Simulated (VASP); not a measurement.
# CSO (R3m) in VASP: dielectric tensor with LDA

Aim: the dielectric tensor of CSO with LDA.

All numbers are computed with VASP 6.6.1; they aren't measurements. Logs are shortened: lines on timing, memory, paths and dates and some standing lists are left out, and cuts for length are marked.

## (1) Starting point

It takes space group R3m (No. 160, trigonal). Conventional cell: a = 6.588 Å, b = 6.588 Å, c = 6.071 Å, α = 90.00°, β = 90.00°, γ = 120.00°. Around C (site symmetry 3m) lie 1 O at 1.18 Å. S (site symmetry 3m) has 1 C at 1.56 Å as nearest neighbours. O (site symmetry 3m) has 1 C at 1.18 Å as nearest neighbours.

The cell comes from a database or a generator and needn't be the stable form of this composition.

## (2) Dielectric tensor, LDA

INCAR

```
SYSTEM = CSO
PREC = Accurate
ENCUT = 520
EDIFF = 1E-8
ISMEAR = 0
SIGMA = 0.01
LREAL = .False.
LASPH = .True.
NELM = 100
ALGO = Fast
ISIF = 2
LWAVE = .False.
LCHARG = .False.
LEPSILON = .True.
```

KPOINTS

```
Automatic mesh
0
Gamma
  5 5 5
  0 0 0
```

POSCAR

```
CSO
1.0
    3.2939890000      1.9017850000      2.0235200000
   -3.2939890000      1.9017850000      2.0235200000
    0.0000000000     -3.8035710000      2.0235200000
C S O
1 1 1
Direct
    0.7977030000      0.7977030000      0.7977030000
    0.5410040000      0.5410040000      0.5410040000
    0.9914930000      0.9914930000      0.9914930000
```

Potentials or basis: VASP PAW LDA potentials, release 64 (C, S, O).

Run with:

```bash
cat potpaw_LDA.64/C/POTCAR potpaw_LDA.64/S/POTCAR potpaw_LDA.64/O/POTCAR > POTCAR
mpirun -np 1 vasp_std > vasp.out
```

OUTCAR:

```text
SYSTEM = CSO
   PREC = Accurate
   ENCUT = 520
   EDIFF = 1E-8
   ISMEAR = 0
   LREAL = .False.
   LASPH = .True.
   NELM = 100
   ISIF = 2
   LEPSILON = .True.

 ion  position               nearest neighbor table
   1  0.798  0.798  0.798-   3 1.18   2 1.56
   2  0.541  0.541  0.541-   1 1.56
   3  0.991  0.991  0.991-   1 1.18

  LATTYP: Found a trigonal (rhomboedric) cell.
 ALAT       =     4.3083390700
 COS(alpha) =    -0.1691077240

  Lattice vectors:

 A1 = (   3.2939890000,   1.9017850000,   2.0235200000)
 A2 = (  -3.2939890000,   1.9017850000,   2.0235200000)
 A3 = (   0.0000000000,  -3.8035710000,   2.0235200000)

Analysis of symmetry for initial positions (statically):
=====================================================================
 Subroutine PRICEL returns:
 Original cell was already a primitive cell.

 Routine SETGRP: Setting up the symmetry group for a
 trigonal (rhombohedral) supercell.

 Subroutine GETGRP returns: Found  6 space group operations
 (whereof  6 operations were pure point group operations)
 out of a pool of 12 trial point group operations.

The static configuration has the point symmetry C_3v.

Analysis of symmetry for dynamics (positions and initial velocities):
=====================================================================
 Subroutine PRICEL returns:
 Original cell was already a primitive cell.

 Routine SETGRP: Setting up the symmetry group for a
 trigonal (rhombohedral) supercell.

 Subroutine GETGRP returns: Found  6 space group operations
 (whereof  6 operations were pure point group operations)
 out of a pool of 12 trial point group operations.

The dynamic configuration has the point symmetry C_3v.

 Subroutine INISYM returns: Found  6 space group operations
 (whereof  6 operations are pure point group operations),
 and found     1 'primitive' translations

----------------------------------------------------------------------------------------

                                     Primitive cell

  volume of cell :      76.0576

  direct lattice vectors                    reciprocal lattice vectors
     3.293989000  1.901785000  2.023520000     0.151791642  0.087636950  0.164729463
    -3.293989000  1.901785000  2.023520000    -0.151791642  0.087636950  0.164729463
     0.000000000 -3.803571000  2.023520000     0.000000000 -0.175273901  0.164729419

  length of vectors
     4.308338764  4.308338764  4.308339070     0.240534267  0.240534267  0.240534243

  position of ions in fractional coordinates (direct lattice)
     0.797703000  0.797703000  0.797703000
     0.541004000  0.541004000  0.541004000
     0.991493000  0.991493000  0.991493000

  ion indices of the primitive-cell ions
   primitive index   ion index
                 1           1
                 2           2
                 3           3

----------------------------------------------------------------------------------------

 KPOINTS: Automatic mesh

Automatic generation of k-mesh.
 Grid dimensions read from file:
 generate k-points for:    5    5    5

 Generating k-lattice:

  Cartesian coordinates                     Fractional coordinates (reciprocal lattice)
     0.030358328  0.017527390  0.032945893     0.200000000  0.000000000 -0.000000000
[... 82 lines left out ...]
   LEPSILON=     T    determine dielectric tensor
   LRPA    =     F    only Hartree local field effects (RPA)
 non-spin polarized calculation
 RMM-DIIS sequential band-by-band and
 Gauss-broadening in eV      SIGMA  =   0.01
  energy-cutoff  :      520.00
  volume of cell :       76.06
 maximum number of plane-waves:      2066
   NGX = 15   NGY = 15   NGZ = 15

--------------------------------------- Ionic step        1  -------------------------------------------

 number of electron      15.9999995 magnetization

 E-fermi :  -2.7907     XC(G=0):  -7.2516

 val. band max:       -2.8478030839   @ k =   0.4000   0.0000   0.0000
 cond. band min:       1.9860658027   @ k =  -0.2000   0.2000   0.0000
 fundamental gap:      4.8338688865
 Fermi energy:        -2.7907453439

 k-point     1 :       0.0000    0.0000    0.0000
  band No.  band energies     occupation
      1     -23.7837      2.00000
      2     -16.0690      2.00000
      3      -9.0921      2.00000
      4      -6.9887      2.00000
      5      -6.9887      2.00000
      6      -6.8375      2.00000
      7      -2.9739      2.00000
      8      -2.9739      2.00000
      9       2.0318      0.00000
     10       2.0318      0.00000
     11       2.4682      0.00000
     12       5.7388      0.00000
[... 256 lines left out ...]
 k-point    19 :      -0.4000    0.4000    0.4000
  band No.  band energies     occupation
      1     -23.7644      2.00000
      2     -15.9926      2.00000
      3      -8.7952      2.00000
      4      -7.3388      2.00000
      5      -7.2982      2.00000
      6      -7.2697      2.00000
      7      -3.3136      2.00000
      8      -3.2487      2.00000
      9       2.6753      0.00000
     10       2.7448      0.00000
     11       4.7062      0.00000
     12       6.2019      0.00000

  FORCE on cell =-STRESS in cart. coord.  units (eV):
  Direction    XX          YY          ZZ          XY          YZ          ZX
  --------------------------------------------------------------------------------------
  -------------------------------------------------------------------------------------
  Total       -0.4698949     -0.4698949     -2.1181252      0.0000000      0.0000003     -0.0000000
  in kB       -9.8984902     -9.8984891    -44.6189991      0.0000000      0.0000074     -0.0000000
  external PRESSURE =     -21.4719928 kB  Pullay stress =       0.0000000 kB

 VOLUME and BASIS-vectors are now :
 -----------------------------------------------------------------------------
  energy-cutoff  :      520.00
  volume of cell :       76.06
      direct lattice vectors                 reciprocal lattice vectors
     3.293989000  1.901785000  2.023520000     0.151791642  0.087636950  0.164729463
    -3.293989000  1.901785000  2.023520000    -0.151791642  0.087636950  0.164729463
     0.000000000 -3.803571000  2.023520000     0.000000000 -0.175273901  0.164729419

 POSITION                                       TOTAL-FORCE (eV/Angst)
 -----------------------------------------------------------------------------------
      0.00000     -0.00000      4.84250         0.000000     -0.000000      0.242004
      0.00000     -0.00000      3.28420         0.000000     -0.000000      0.441784
      0.00000     -0.00000      6.01892         0.000000      0.000000     -0.683788
 -----------------------------------------------------------------------------------
    total drift:                               -0.000000     -0.000004      0.000732

  FREE ENERGIE OF THE ION-ELECTRON SYSTEM (eV)
  ---------------------------------------------------
  free  energy   TOTEN  =       -21.4106511709 eV

  energy  without entropy=      -21.4106511709  energy(sigma->0) =      -21.41065117

 HEAD OF MICROSCOPIC STATIC DIELECTRIC TENSOR (INDEPENDENT PARTICLE, excluding Hartree and local field effects)
 ------------------------------------------------------
           2.178661     0.000000     0.000000
          -0.000000     2.178661    -0.000001
           0.000000    -0.000001     4.891917
 ------------------------------------------------------

 Free energy of the ion-electron system (eV)
  ---------------------------------------------------
  ---------------------------------------------------
  free energy    TOTEN  =        -0.21100166 eV

  energy without entropy =       -0.21100166

------------------------ aborting loop because EDIFF is reached ----------------------------------------

--------------------------------------- Ionic step        2  -------------------------------------------

------------------------ aborting loop because EDIFF is reached ----------------------------------------

--------------------------------------- Ionic step        3  -------------------------------------------

 Free energy of the ion-electron system (eV)
  ---------------------------------------------------
  ---------------------------------------------------
  free energy    TOTEN  =        -0.42881551 eV

  energy without entropy =       -0.42881551

------------------------ aborting loop because EDIFF is reached ----------------------------------------

 PIEZOELECTRIC TENSOR FIELD DIRECTION 3  (e Angst)
 -----------------------------------------------------------------------------
    -0.64488 -0.00000 -0.00000           ( -0.32785 -0.00000  0.00000)
     0.00000 -0.64488  0.00000           (  0.00000 -0.32785  0.00000)
     0.00000  0.00000 -1.04756           (  0.00000  0.00000 -0.34535)

 PIEZOELECTRIC TENSOR FIELD DIRECTION 3  (C/m^2)
 -----------------------------------------------------------------------------
    -0.13585 -0.00000 -0.00000
     0.00000 -0.13585  0.00000
     0.00000  0.00000 -0.22067

 MACROSCOPIC STATIC DIELECTRIC TENSOR (including local field effects in DFT)
 ------------------------------------------------------
           1.907203     0.000000    -0.000000
           0.000000     1.907203    -0.000000
           0.000000    -0.000000     2.861564
 ------------------------------------------------------

 PIEZOELECTRIC TENSOR (including local field effects)  for field in x, y, z        (e  Angst)
          XX          YY          ZZ          XY          YZ          ZX
  --------------------------------------------------------------------------------
  x     0.00000     0.00000     0.00000    -0.00480     0.00000    -0.09274
  y    -0.00480     0.00480     0.00000     0.00000    -0.09274     0.00000
  z    -0.64488    -0.64488    -1.04756     0.00000     0.00000     0.00000

 PIEZOELECTRIC TENSOR (including local field effects)  for field in x, y, z        (C/m^2)
          XX          YY          ZZ          XY          YZ          ZX
  --------------------------------------------------------------------------------
  x     0.00000     0.00000     0.00000    -0.00101     0.00000    -0.01954
  y    -0.00101     0.00101     0.00000     0.00000    -0.01954     0.00000
  z    -0.13585    -0.13585    -0.22067     0.00000     0.00000     0.00000

 BORN EFFECTIVE CHARGES (including local field effects) (in |e|, cummulative output)
 ---------------------------------------------------------------------------------
 ion    1
    1     0.12456     0.00000     0.00000
    2     0.00000     0.12456    -0.00000
    3     0.00000    -0.00000     3.28017
 ion    2
    1     0.06850     0.00000     0.00000
    2     0.00000     0.06850     0.00000
    3     0.00000     0.00000    -0.98749
 ion    3
    1    -0.19306     0.00000     0.00000
    2     0.00000    -0.19306     0.00000
    3     0.00000     0.00000    -2.29268
```

Run time: 76 s. Hardware: 1 thread of Intel Xeon Platinum 8375C at 2.90GHz (Ice Lake), shared host; peak memory 0.26 GiB.

What came out:

```
Band gap on the k mesh                  : 4.83 eV, indirect (least direct gap 4.97 eV)
Electronic dielectric tensor (diagonal) : 1.91, 1.91, 2.86
Born charges (mean of the diagonal)     : C +1.18; S -0.28; O -0.89 e
```

Levels at points of the mesh, in eV from the valence-band top:
```csv
k point,band 6,band 7,band 8,band 9,band 10,band 11
"(0.00, 0.00, 0.00)",-3.99,-0.13,-0.13,4.88,4.88,5.32
```

Electronic dielectric tensor:
```
1.91 0.00 0.00
0.00 1.91 0.00
0.00 0.00 2.86
```

Born effective charge tensors (e):
atom 1, C
```
0.12 0.00 0.00
0.00 0.12 0.00
0.00 0.00 3.28
```
atom 2, S
```
 0.07  0.00  0.00
 0.00  0.07  0.00
 0.00  0.00 -0.99
```
atom 3, O
```
-0.19  0.00  0.00
 0.00 -0.19  0.00
 0.00  0.00 -2.29
```

Caveat: the standard files for N, O and F lose accuracy on very short bonds; an odd mesh through Γ misses points on the zone boundary, where band edges often lie.
